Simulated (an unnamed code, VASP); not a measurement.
# Cross-check of TePb between VASP and the unnamed code, part 2 of 2

Aim: how closely do two programs agree when they are given the same cell, functional and k mesh? The cell is taken from a series of runs on this material, whose earlier steps may have relaxed, scaled, displaced or heated it; both programs get it as it stands.

VASP 6.6.1 and the unnamed code.

So far: The structure; VASP: zone-centre phonons, PBE.

**3. The unnamed code: zone-centre phonons, PBE**

Level of this step: the unnamed code beside VASP: Kohn-Sham DFT, plane waves, PBE (unnamed code).

The unnamed code runs on its PAW soft_1 files.

The same cell, functional and mesh now go to the unnamed code, which takes its cutoff from its data sets.

input.yaml reads:

```yaml
crystal:
  lattice:
    - [-0.0793201419, 3.2654887606, 3.2862091498]
    - [3.2654887606, -0.0793201419, 3.2862091498]
    - [3.1861686187, 3.1861686187, 0.0]
  atoms:
    - { symbol: Te, position: [0.5, 0.5, 0.5] }
    - { symbol: Pb, position: [0.0, 0.0, 0.0] }
kpoints:
  mp_grid: { grid: [16, 16, 16] }
hamiltonian:
  xc: pbe
  pseudopotentials: { kind: paw, paw: { folder: soft_1 } }
scf:
  occupations: { method: fixed }
output:
  eigenvalues: true
phonons:
  method: dfpt
```

The run is started by

```
$ dft run input.yaml --threads 4 --pin off --max-ram 10240MiB --backend cpu --events-out ev --progress --plain --runs-dir out
```

Numbers of over 12 decimals in the logs are rounded to 6 here.

Log:

```text
zone centre: on kpoints.mp_grid the ground state, and the responses unless they are solved on pairs of k-points, stand on 1098 of the mesh's 4096 k-points, reduced under 4 symmetry operations, with k and −k counted as one. Each operation leaves every solved displacement unchanged or reverses it
Engine: dft, aarch64-unknown-linux-gnu
Pseudopotentials: kind: paw
Pseudopotential: Te, paw, valence charge 16, recommended cutoff 420 eV (normal), soft_1/Te.paw
Pseudopotential: Pb, paw, valence charge 14, recommended cutoff 420 eV (normal), soft_1/Pb.paw
Functional definition: PBE
  parameter kappa = 0.804
  parameter beta = 0.066725
  exchange = pbe_x(kappa = kappa, mu = beta*pi^2/3)
  correlation = pbe_c(beta = beta)
Crystal: 2 atoms, lattice volume = 70.043 Å³
Basis set: ecut = 420 eV, 1371 PW (Γ), exchange–correlation on 64×64×64 points (8 copies of the dense FFT grid, shifted against one another)
Bands: 19, of which v1, the nominal top of the filled ones, is band 15 counted from 1 (14 counted from 0)
Symmetry: 8 space group operations
k-points: 1098 of 4096 (irreducible under 4 space group operations)
Non-local potential: Te, projectors of the file, l = 0: 2, l = 1: 2, l = 2: 2, l = 3: 1
Non-local potential: Pb, projectors of the file, l = 0: 2, l = 1: 2, l = 2: 2, l = 3: 1
PAW form: soft (Blöchl's): semilocal exchange-correlation on the pseudo side does not see the compensation charge
PAW one-centre angular grid: Te, 590 points (default); XC on 64 Gauss nodes
PAW one-centre angular grid: Pb, 590 points (default); XC on 64 Gauss nodes
Initial density: superposition of atomic densities (chi_scale 0.1, normalization cell, long waves kept (reshape's long-wave potential 0.00 eV rms))
Initial wavefunctions: pseudopotential atomic-orbital guess
Functional: x = pbe(κ = 0.804, μ = 0.219515), c = pbe(β = 0.066725)
SCF iter   1: F=—  HF=-18890.126335 eV  |F-HF|=—  |Δ(HF+E_count)|=         —  Δρ=2.59e-2  dr2=1.37e0  ethr=3.10e-3  ⟨swp⟩=5.0  Hψ=90226  notcnv=0  defer=1991
preconditioner: auto → none  [insulator: Δε(μ)=0.889 eV  Ē_g=14.125 eV  n_scr=14 (ndim 8)  ℏωp=19.8 eV  f_vac=0.000  ε∞_Penn≈3.0]
SCF iter   2: F=—  HF=-18889.729829 eV  |F-HF|=—  |Δ(HF+E_count)|=   3.97e-1  Δρ=9.53e-3  dr2=1.16e-1  ethr=3.10e-3  ⟨swp⟩=3.9  Hψ=49678  notcnv=0  defer=1543
SCF iter   3: F=—  HF=-18889.690499 eV  |F-HF|=—  |Δ(HF+E_count)|=   3.93e-2  Δρ=3.64e-3  dr2=7.87e-3  ethr=3.87e-4  ⟨swp⟩=4.0  Hψ=50436  notcnv=0  defer=2171
SCF iter   4: F=—  HF=-18889.691391 eV  |F-HF|=—  |Δ(HF+E_count)|=   8.92e-4  Δρ=5.74e-4  dr2=1.88e-4  ethr=2.62e-5  ⟨swp⟩=3.0  Hψ=39063  notcnv=0  defer=2194
SCF iter   5: F=—  HF=-18889.691450 eV  |F-HF|=—  |Δ(HF+E_count)|=   5.87e-5  Δρ=6.96e-5  dr2=5.15e-6  ethr=6.28e-7  ⟨swp⟩=2.0  Hψ=26336  notcnv=0  defer=2194
SCF iter   6: F=—  HF=-18889.691450 eV  |F-HF|=—  |Δ(HF+E_count)|=   5.73e-7  Δρ=8.96e-6  dr2=4.42e-8  ethr=1.72e-8  ⟨swp⟩=2.0  Hψ=31986  notcnv=0  defer=1685
SCF iter   7: F=—  HF=-18889.691451 eV  |F-HF|=—  |Δ(HF+E_count)|=   5.58e-8  Δρ=4.11e-6  dr2=1.15e-8  ethr=1.47e-10  ⟨swp⟩=2.0  Hψ=36961  notcnv=0  defer=1343
SCF iter   8: F=—  HF=-18889.691451 eV  |F-HF|=—  |Δ(HF+E_count)|=   5.31e-9  Δρ=6.67e-7  dr2=2.03e-10  ethr=3.82e-11  ⟨swp⟩=2.0  Hψ=37332  notcnv=0  defer=1343
SCF iter   9: F=-18889.691451 eV  HF=-18889.691451 eV  |F-HF|=2.18e-11  |Δ(HF+E_count)|=  8.00e-11  Δρ=2.05e-7  dr2=1.98e-11  ethr=1.00e-12  ⟨swp⟩=10.7  Hψ=152490  notcnv=0
SCF 1 converged in 9 iterations: F = -18889.691451 eV  dr2 = 1.98e-11
  greatest PAW one-centre occupation: 0.998 electrons in one spin orbital (limit 2), on the Te atom at site 0 (counted from 0), in its partial waves of l = 2
DFPT response loops at Γ: preconditioner auto → Resta (q_TF=auto, 2.369 Å⁻¹)  ε∞=10.3 (no band partly filled); β = 1.00, the filter's whole step (`scf.mixing.beta` (0.50) is not read by the response loops at its default; to damp them type it under 1.00, their step now; it binds the ground state too); Broyden in place of MSR1
SCF converged after 9 iterations
Free energy (F): -18889.691451 eV
Harris-Foulkes:  -18889.691451 eV  (|F-HF|=2.18e-11)
Internal energy: -18889.691451 eV  (E = F + TS)
E sigma→0 (E₀):  -18889.691451 eV
Fermi energy:    8.292198 eV
--- Per-component energies (eV) ---
  E_band       = -328.116708
  E_kinetic    = 463.484790
  E_local      = -2771.142217  (includes V_loc(G=0)·N_el)
  E_nonlocal   = 371.365499
  E_hartree    = 1255.950662
  E_xc         = -328.274436
  E_vxc        = -239.710673  (∫ρ·V_xc dr)
  E_paw        = -15063.344229  (= ΣΔE_a)
  E_vpaw       = -664.015603  (= ΣTr[D̂ρ^β])
  E_aug_tail   = 0.000082  (compensation charges beyond the density's cutoff)
  E_ewald      = -2817.731602
  E_smearing   = -0.000000  (= −TS)
  E_closure    = -0.000000  (closes the sum)
  Σ components = -18889.691451   (vs F -18889.691451, Δ=0.00e0)
--- Band table (eV; the first three rows and the last of 1098) ---
  k-point 0: bands = [... 11 lower, 2.4865, 6.7705, 7.0191, 7.1760, 12.1287, 12.2205, 12.3570, 13.8326]
  k-point 1: bands = [... 11 lower, 2.3917, 6.7823, 7.0423, 7.2018, 11.9392, 12.0099, 12.1726, 13.9092]
  k-point 2: bands = [... 11 lower, 2.1269, 6.8181, 7.0845, 7.2915, 11.4223, 11.5943, 11.7306, 14.0036]
  k-point 1097: bands = [... 11 lower, 0.9729, 3.9963, 5.3970, 5.8518, 11.6853, 13.4770, 13.6447, 14.6134]
--- Phonons (Γ-DFPT): 4 representative perturbations + reference, on 1098 of 4096 k-points (Σ response iterations 12) ---
  k mesh reduced under 4 symmetry operations, with k and −k counted as one. Each operation leaves every solved displacement unchanged or reverses it
  ASR residual: 4.690e-4 → 0.000e0 eV/Å²; symmetrization residual: 3.040e-5 eV/Å²
  ASR residual per site (eV/Å²): 4.69e-4 2.94e-5
  Γ frequencies (cm⁻¹): 0.00 0.00 0.00 19.69 23.85 43.71
  non-analytic LO–TO correction: not included (Born effective charges unavailable; polar crystals: no LO–TO splitting at Γ)
```

It took 2.2 min on 4 threads of Arm Neoverse V2, shared host; peak memory 3.6 GiB.

**4. Comparison**

Known differences besides the potentials themselves: fixed occupations in the unnamed code, narrow Gaussian smearing in VASP; the data sets hold 30 valence electrons in the unnamed code (on its PAW soft_1 files) and 20 in VASP; the cutoff is 420 eV in the unnamed code and 500 eV in VASP. Total energies have different zeros and are not compared.

Compared:

```tsv
quantity	unnamed code	VASP	difference
optical mode 1 (cm⁻¹)	19.7	20.0	-0.3
optical mode 2 (cm⁻¹)	23.9	24.2	-0.3
optical mode 3 (cm⁻¹)	43.7	43.9	-0.2
```

Modes are paired by rising frequency, not by their patterns, so a pair may set unlike modes beside each other; they are those without the splitting of longitudinal modes.

**5. Summary of results**

```yaml
r_m_s_difference_of_the_optical_zone_centre_modes_each_program_s_sorted_by_frequency_zone_centre_phonons_pbe: 0.31 cm⁻¹
```

**Reading.** The r.m.s. difference of the optical zone-centre modes, each program's sorted by frequency is 0.31 cm⁻¹ (zone-centre phonons, PBE). The data sets hold unlike numbers of valence electrons (30 in the unnamed code and 20 in VASP), so part of the differences may come from the potentials. How closely two codes agree says nothing of how well the functional describes the real material.

[Lines on the potential files, build, host, timing and source positions are cut from VASP's logs without a mark.]

[Logs are printed without paths, hosts, clocks, repeated set-up lines and the standing remarks that a program may print on its own settings, such as how far it seeks lower states.]

[Hosts, paths, dates, database ids (printed as entryN), source tags and the programs' standing remarks are cut or masked in the printed files.]

[VASP runs that did not converge can be left out without a line of their own.]
